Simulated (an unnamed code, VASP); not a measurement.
**Cross-check of Sn8Te7Se (SnTe0.9Se0.1, rock salt) between VASP and the unnamed code**

One calculation is typed for both programs; each brings its own data sets. How far apart do they land? The cell is invented: As first built, before any earlier steps moved the atoms or strained the cell (in the runner's words): 1x2x2 conventional cells of the SnTe type (32 atoms: 2 Se, 16 Sn, 14 Te); Te/Se share their sites, the best of 600 random draws by like-pair counts in two shells; start lattice by linear mixing of the end members' cells; atoms moved at random by 0.02 A. It may not be a known or stable phase. Of the first pair: The structure shown is the start of the unnamed-code relaxation below; VASP solves that cell, so the two are compared at the walk's first step.

Main program and level: unnamed code; plane waves, with VASP 6.6.1 beside it; PBE.

### Step 1. Set-up

The cell holds 32 atoms: 2 Se, 16 Sn and 14 Te. Its edges and angles: a = 6.421 Å, b = 12.801 Å, c = 12.820 Å, α = 90.8°, β = 89.0°, γ = 90.9°. It derives from SnTe (SnTe type, space group 225), repeated 1×2×2. As first built, before any earlier steps moved the atoms or strained the cell (in the runner's words): 1x2x2 conventional cells of the SnTe type (32 atoms: 2 Se, 16 Sn, 14 Te); Te/Se share their sites, the best of 600 random draws by like-pair counts in two shells; start lattice by linear mixing of the end members' cells; atoms moved at random by 0.02 A.

### Step 2. The unnamed code: relaxation, PBE

The unnamed code runs on its default PAW (the set named soft_2) files.

The two programs are compared at the cell with which this relaxation starts, whose forces are those of its first step.

Input file input.yaml:

```yaml
crystal:
  lattice:
    - [6.42083, -0.04878, 0.05354]
    - [-0.09755, 12.80077, -0.08653]
    - [0.10709, -0.08653, 12.81891]
  atoms:
    - { symbol: Se, position: [0.47415, 0.00625, 0.49128] }
    - { symbol: Se, position: [0.98139, 0.75693, 0.49218] }
    - { symbol: Sn, position: [0.00877, 0.99625, 0.00284] }
    - { symbol: Sn, position: [0.00619, 0.24775, 0.25441] }
    - { symbol: Sn, position: [0.50076, 0.99835, 0.26636] }
    - { symbol: Sn, position: [0.50766, 0.24644, 0.00282] }
    - { symbol: Sn, position: [0.03015, 0.98723, 0.50141] }
    - { symbol: Sn, position: [0.00921, 0.246, 0.75419] }
    - { symbol: Sn, position: [0.51007, 0.99592, 0.75485] }
    - { symbol: Sn, position: [0.50195, 0.23421, 0.50231] }
    - { symbol: Sn, position: [0.00883, 0.49694, 0.0043] }
    - { symbol: Sn, position: [0.00352, 0.74774, 0.2677] }
    - { symbol: Sn, position: [0.50811, 0.49771, 0.25483] }
    - { symbol: Sn, position: [0.50963, 0.74696, 0.00406] }
    - { symbol: Sn, position: [0.01069, 0.49757, 0.50414] }
    - { symbol: Sn, position: [0.01123, 0.74594, 0.75511] }
    - { symbol: Sn, position: [0.50999, 0.49581, 0.75438] }
    - { symbol: Sn, position: [0.53766, 0.74866, 0.50285] }
    - { symbol: Te, position: [0.49105, 0.00376, 0.99382] }
    - { symbol: Te, position: [0.48956, 0.2547, 0.24511] }
    - { symbol: Te, position: [0.98707, 0.00445, 0.24603] }
    - { symbol: Te, position: [0.9909, 0.25389, 0.99537] }
    - { symbol: Te, position: [0.49156, 0.25256, 0.74464] }
    - { symbol: Te, position: [0.99523, 0.00249, 0.74502] }
    - { symbol: Te, position: [0.98833, 0.25451, 0.49555] }
    - { symbol: Te, position: [0.49152, 0.50387, 0.99581] }
    - { symbol: Te, position: [0.48851, 0.75501, 0.24767] }
    - { symbol: Te, position: [0.99082, 0.50466, 0.24652] }
    - { symbol: Te, position: [0.99167, 0.75367, 0.99428] }
    - { symbol: Te, position: [0.49524, 0.50629, 0.49603] }
    - { symbol: Te, position: [0.49685, 0.75273, 0.74657] }
    - { symbol: Te, position: [0.99345, 0.50263, 0.74627] }
kpoints:
  mp_grid: { grid: [4, 2, 2], shift: [0.5, 0.5, 0.5] }
hamiltonian:
  xc: pbe
scf:
  occupations: { method: methfessel_paxton, width: 0.15 }
output:
  forces: true
  stress: true
relax:
  f_tol: 0.02
  max_steps: 25
  cell: { stress_tol: 0.1 }
basis:
  ecutwfc: "300 eV"
```

The run is started by

```bash
$ dft run input.yaml --threads 8 --pin off --max-ram 15360MiB --backend cpu --events-out ev --progress --plain --runs-dir out
```

Numbers of over 12 decimals in the logs are rounded to 6 here.

The program printed:

```text
Warning: basis.ecutwfc = 300 eV is below the records' recommended 420 eV, and the density's cutoff is lower with it unless basis.ecutrho_ratio is high enough to keep the records' density cutoff: compare with a run at a higher cutoff
The last accepted step is kept in <dir> (removed where the run ends without a failure and the disk answers)
Engine: dft, aarch64-unknown-linux-gnu
Pseudopotentials: kind: paw
Pseudopotential: Se, paw, valence charge 16, recommended cutoff 420 eV (normal), Se.paw
Pseudopotential: Sn, paw, valence charge 14, recommended cutoff 420 eV (normal), Sn.paw
Pseudopotential: Te, paw, valence charge 16, recommended cutoff 420 eV (normal), Te.paw
Functional definition: PBE
  parameter kappa = 0.804
  parameter beta = 0.066725
  exchange = pbe_x(kappa = kappa, mu = beta*pi^2/3)
  correlation = pbe_c(beta = beta)
Crystal: 32 atoms, lattice volume = 1053.425 Å³
Basis set: ecut = 300 eV, 12381 PW (Γ), exchange–correlation on 80×150×150 points (8 copies of the dense FFT grid, shifted against one another)
Bands: 288, of which v1, the nominal top of the filled ones, is band 240 counted from 1 (239 counted from 0)
Symmetry: 1 space group operations
Space group: P1 (ITA 1), of the structure as read, at distance tolerance 1.0e-4 Å
k-points: 8 of 16 (time reversal used)
Non-local potential: Se, projectors of the file, l = 0: 2, l = 1: 2, l = 2: 3, l = 3: 1
Non-local potential: Sn, projectors of the file, l = 0: 2, l = 1: 2, l = 2: 2, l = 3: 2
Non-local potential: Te, projectors of the file, l = 0: 2, l = 1: 2, l = 2: 2, l = 3: 2
PAW form: soft (Blöchl's): semilocal exchange-correlation on the pseudo side does not see the compensation charge
PAW one-centre angular grid: Se, 590 points (default); XC on 64 Gauss nodes
PAW one-centre angular grid: Sn, 590 points (default); XC on 64 Gauss nodes
PAW one-centre angular grid: Te, 590 points (default); XC on 64 Gauss nodes
Initial density: superposition of atomic densities (neutral atoms: chi_scale 0, normalization atom), corrected by the library's trained network
Initial wavefunctions: pseudopotential atomic-orbital guess
Functional: x = pbe(κ = 0.804, μ = 0.219515), c = pbe(β = 0.066725)
SCF iter   1: F=—  HF=-205053.294350 eV  |F-HF|=—  |Δ(HF+E_count)|=         —  Δρ=1.65e-3  dr2=3.86e-2  ethr=1.77e-3  ⟨swp⟩=6.2  Hψ=8589  notcnv=0
preconditioner: auto → Resta (q_TF=auto, 2.393 Å⁻¹)  ε∞=4.4  [insulator: Δε(μ)=0.881 eV  Ē_g=7.793 eV  σ=0.150 eV  W_gap=1.00  n_scr=238 (ndim 8)  ℏωp=14.5 eV  f_vac=0.016  D(μ)=-0.01/eV (n_scr^D=0)  ε∞_Penn≈4.4]
SCF iter   2: F=—  HF=-205053.265933 eV  |F-HF|=—  |Δ(HF+E_count)|=   2.84e-2  S|Δr|=    0.00e0  Δρ=9.52e-4  dr2=5.62e-3  ethr=8.04e-6  ⟨swp⟩=2.0  Hψ=4576  notcnv=0
SCF iter   3: F=—  HF=-205053.266246 eV  |F-HF|=—  |Δ(HF+E_count)|=   3.14e-4  S|Δr|=    0.00e0  Δρ=2.52e-4  dr2=1.21e-3  ethr=1.17e-6  ⟨swp⟩=2.0  Hψ=3853  notcnv=0
SCF iter   4: F=—  HF=-205053.266339 eV  |F-HF|=—  |Δ(HF+E_count)|=   9.25e-5  S|Δr|=    0.00e0  Δρ=1.17e-4  dr2=1.69e-4  ethr=2.52e-7  ⟨swp⟩=2.0  Hψ=3935  notcnv=0
SCF iter   5: F=—  HF=-205053.266409 eV  |F-HF|=—  |Δ(HF+E_count)|=   7.06e-5  S|Δr|=    0.00e0  Δρ=3.87e-5  dr2=3.41e-5  ethr=3.52e-8  ⟨swp⟩=2.0  Hψ=3935  notcnv=0
SCF iter   6: F=—  HF=-205053.266067 eV  |F-HF|=—  |Δ(HF+E_count)|=   3.42e-4  S|Δr|=    0.00e0  Δρ=1.30e-5  dr2=2.58e-6  ethr=7.10e-9  ⟨swp⟩=2.0  Hψ=3935  notcnv=0
SCF iter   7: F=—  HF=-205053.266070 eV  |F-HF|=—  |Δ(HF+E_count)|=   2.81e-6  S|Δr|=    0.00e0  Δρ=4.57e-6  dr2=4.87e-7  ethr=5.37e-10  ⟨swp⟩=2.0  Hψ=3935  notcnv=0
SCF iter   8: F=-205053.266070 eV  HF=-205053.266070 eV  |F-HF|=2.08e-8  |Δ(HF+E_count)|=   1.42e-7  S|Δr|=    0.00e0  Δρ=1.60e-6  dr2=8.05e-8  ethr=2.08e-11  ⟨swp⟩=4.0  Hψ=8096  notcnv=0
SCF 1 converged in 8 iterations: F = -205053.266070 eV  dr2 = 8.05e-8
  greatest PAW one-centre occupation: 1.000 electrons in one spin orbital (limit 2), on the Se atom at site 0 (counted from 0), in its partial waves of l = 2
relax step   1: F+E_penalty+E_count = -205053.26607012 eV  Δ(F+E_penalty+E_count) = +0.000e0 eV  max|allowed force component| = 1.335e-2 eV/Å  Δτ_max = 0.0000 Å  P = +0.001 GPa  Ω = 1053.425 Å³  (8 SCF iters, dr2 threshold 1.00e-7 eV, accepted)
Initial density: handed on by an earlier stage of this run
Initial wavefunctions: pseudopotential atomic-orbital guess (no wavefunctions were taken with the density)
iter 1 solved again at ethr=2.45e-7 eV; its pass at ethr=3.10e-3 eV (dr2=1.18e-3 eV) is discarded
SCF iter   1: F=—  HF=-205053.266414 eV  |F-HF|=—  |Δ(HF+E_count)|=         —  Δρ=1.88e-6  dr2=8.74e-8  ethr=2.45e-7  ⟨swp⟩=3.5  Hψ=14710  notcnv=0
eigensolver tolerance schedule: the retry pair's looser diagonalisation over-reported the residual by 13464.01 of it (diagonalisation noise at an unbounded share of the residual, at the tolerance the schedule requests for it); recorded, not acted on — ethr = c·dr2/N_el stays at c = 1.0e-1
preconditioner: auto → Resta (q_TF=auto, 2.393 Å⁻¹)  ε∞=4.4  [insulator: Δε(μ)=0.867 eV  Ē_g=7.795 eV  σ=0.150 eV  W_gap=1.00  n_scr=238 (ndim 8)  ℏωp=14.5 eV  f_vac=0.017  D(μ)=-0.01/eV (n_scr^D=0)  ε∞_Penn≈4.4]
[...]
SCF converged after 5 iterations
Stability not checked: this state was not tested for a lower state beside it, because cold or Methfessel-Paxton smearing, or corrected tetrahedra, fill the levels in a way that the test cannot read (fill_not_monotonic; see scf.lower_state_search)
Free energy (F): -205053.266070 eV
Harris-Foulkes:  -205053.266070 eV  (|F-HF|=8.73e-11)
Internal energy: -205053.266176 eV  (E = F + TS)
E sigma→0 (E₀):  -205053.266097 eV
Entropy (-TS):   0.000106 eV (0.003 meV/atom)
Fermi energy:    8.764756 eV
Step filling:    the computed levels leave a gap of 0.8670 eV = 5.8 smearing widths at the electron count; against every level under it full and every level over it empty, smearing changes F+E_penalty+E_count by +5.63e-3 meV and its σ→0 estimate by -0.021 meV
--- Per-component energies (eV) ---
  E_band       = -6318.372157
  E_kinetic    = 5734.683667
  E_local      = -38781.380157  (includes V_loc(G=0)·N_el)
  E_nonlocal   = -6067.409020
  E_hartree    = 23243.342116
  E_xc         = -8077.929246
  E_vxc        = -3194.451370  (∫ρ·V_xc dr)
  E_paw        = -135226.481979  (= ΣΔE_a)
  E_vpaw       = -10496.467367  (= ΣTr[D̂ρ^β])
  E_aug_tail   = -0.032245  (compensation charges beyond the density's cutoff)
  E_ewald      = -45878.059311
  E_smearing   = 0.000106  (= −TS)
  E_closure    = -0.000000  (closes the sum)
  Σ components = -205053.266070   (vs F -205053.266070, Δ=0.00e0)
--- Forces (eV/Å), atoms counted from 1 ---
  atom   1  Se    -0.00231641    -0.01197895     0.00828116
  atom   2  Se     0.01267930     0.00529020     0.00661311
  atom   3  Sn    -0.00145135    -0.00002584    -0.00017818
  atom   4  Sn     0.00139003     0.00162469     0.00074384
  atom   5  Sn     0.00343018    -0.00241647    -0.01023490
  atom   6  Sn     0.00040147    -0.00160513    -0.00017968
  atom   7  Sn    -0.00079375     0.00828603     0.00459486
  atom   8  Sn     0.00065175    -0.00021416     0.00068094
  atom   9  Sn     0.00138813     0.00052450     0.00220345
  atom  10  Sn     0.00201677     0.01098800     0.00222364
  atom  11  Sn     0.00094581     0.00157773    -0.00042970
  atom  12  Sn     0.00256263    -0.00224121    -0.01297758
  atom  13  Sn     0.00123691    -0.00484744     0.00378055
  atom  14  Sn     0.00008451    -0.00242164     0.00007694
  atom  15  Sn    -0.00017031    -0.00440534     0.00036274
  atom  16  Sn    -0.00074576    -0.00217070     0.00028258
  atom  17  Sn     0.00120980    -0.00301946    -0.00322948
  atom  18  Sn    -0.01335494    -0.00747801     0.00169670
  atom  19  Te     0.00136184    -0.00016256    -0.00093154
  atom  20  Te    -0.00110319    -0.00112793     0.00145125
  atom  21  Te    -0.00145675    -0.00223858     0.00294019
  atom  22  Te    -0.00108384     0.00125699    -0.00018634
  atom  23  Te    -0.00123920     0.00013801    -0.00235654
  atom  24  Te     0.00024843     0.00121709    -0.00424726
  atom  25  Te    -0.00306354    -0.00003056    -0.00127106
  atom  26  Te     0.00003474     0.00215971     0.00026749
  atom  27  Te    -0.00168978     0.00265875    -0.00158393
  atom  28  Te    -0.00026223     0.00633780    -0.00057145
  atom  29  Te     0.00148462    -0.00005012    -0.00114841
  atom  30  Te    -0.00118842    -0.00100663     0.00122298
  atom  31  Te     0.00069640     0.00110509     0.00214227
  atom  32  Te    -0.00190190     0.00427473    -0.00004101
  max |Σ_I F_I| component: 2.38e-6 eV/Å
--- Stress (GPa, compression-positive) ---
        0.001587       0.007301      -0.004223
        0.007301      -0.002919       0.002634
       -0.004223       0.002634       0.004858
  P = ⅓ Tr σ = 0.0012 GPa (0.012 kbar)
--- Relaxed structure (1 steps of the walk, 1 accepted, 1 SCFs on fresh bases) ---
  F+E_penalty+E_count = -205053.26607018 eV   max|allowed force component| = 1.335e-2 eV/Å   (the final SCF, on the basis selected at the relaxed cell)
  cell:  # Å, volume = 1053.4247 Å³
    - [6.42083, -0.04878, 0.05354]
    - [-0.09755, 12.80077, -0.08653]
    - [0.10709, -0.08653, 12.81891]
  atoms:
    - { symbol: Se, position: [0.474150, 0.00625, 0.491280] }
    - { symbol: Se, position: [0.98139, 0.75693, 0.492180] }
    - { symbol: Sn, position: [0.00877, 0.99625, 0.00284] }
    - { symbol: Sn, position: [0.00619, 0.247750, 0.254410] }
    - { symbol: Sn, position: [0.50076, 0.998350, 0.266360] }
    - { symbol: Sn, position: [0.507660, 0.246440, 0.00282] }
    - { symbol: Sn, position: [0.030150, 0.987230, 0.501410] }
    - { symbol: Sn, position: [0.00921, 0.246000, 0.754190] }
    - { symbol: Sn, position: [0.510070, 0.995920, 0.754850] }
    - { symbol: Sn, position: [0.501950, 0.234210, 0.502310] }
    - { symbol: Sn, position: [0.00883, 0.496940, 0.0043] }
    - { symbol: Sn, position: [0.00352, 0.747740, 0.267700] }
    - { symbol: Sn, position: [0.50811, 0.497710, 0.254830] }
    - { symbol: Sn, position: [0.509630, 0.746960, 0.00406] }
    - { symbol: Sn, position: [0.010690, 0.497570, 0.504140] }
    - { symbol: Sn, position: [0.011230, 0.745940, 0.755110] }
    - { symbol: Sn, position: [0.50999, 0.495810, 0.754380] }
    - { symbol: Sn, position: [0.537660, 0.748660, 0.502850] }
    - { symbol: Te, position: [0.491050, 0.00376, 0.993820] }
    - { symbol: Te, position: [0.489560, 0.254700, 0.245110] }
    - { symbol: Te, position: [0.98707, 0.00445, 0.246030] }
    - { symbol: Te, position: [0.990900, 0.253890, 0.995370] }
    - { symbol: Te, position: [0.49156, 0.25256, 0.744640] }
    - { symbol: Te, position: [0.995230, 0.00249, 0.745020] }
    - { symbol: Te, position: [0.988330, 0.254510, 0.495550] }
    - { symbol: Te, position: [0.491520, 0.503870, 0.995810] }
    - { symbol: Te, position: [0.488510, 0.755010, 0.247670] }
    - { symbol: Te, position: [0.990820, 0.504660, 0.246520] }
    - { symbol: Te, position: [0.991670, 0.753670, 0.994280] }
    - { symbol: Te, position: [0.495240, 0.50629, 0.496030] }
    - { symbol: Te, position: [0.496850, 0.752730, 0.746570] }
    - { symbol: Te, position: [0.993450, 0.502630, 0.746270] }
```

Wall time 70 s (8 threads of Arm Neoverse V2, shared host); peak memory 6.2 GiB.

Reading the cycles: dr2 is the Hartree energy of the density residual (eV), the measure of convergence; HF is the Harris–Foulkes estimate of the energy, which meets the free energy F at convergence.

[end of part 1 of 2]

[Lines on the potential files, build, host, timing and source positions are cut from VASP's logs without a mark.]

[Logs are printed without paths, hosts, clocks, repeated set-up lines and the standing remarks that a program may print on its own settings, such as how far it seeks lower states.]

[Hosts, paths, dates, database ids (printed as entryN), source tags and the programs' standing remarks are cut or masked in the printed files.]

[VASP runs that did not converge can be left out without a line of their own.]
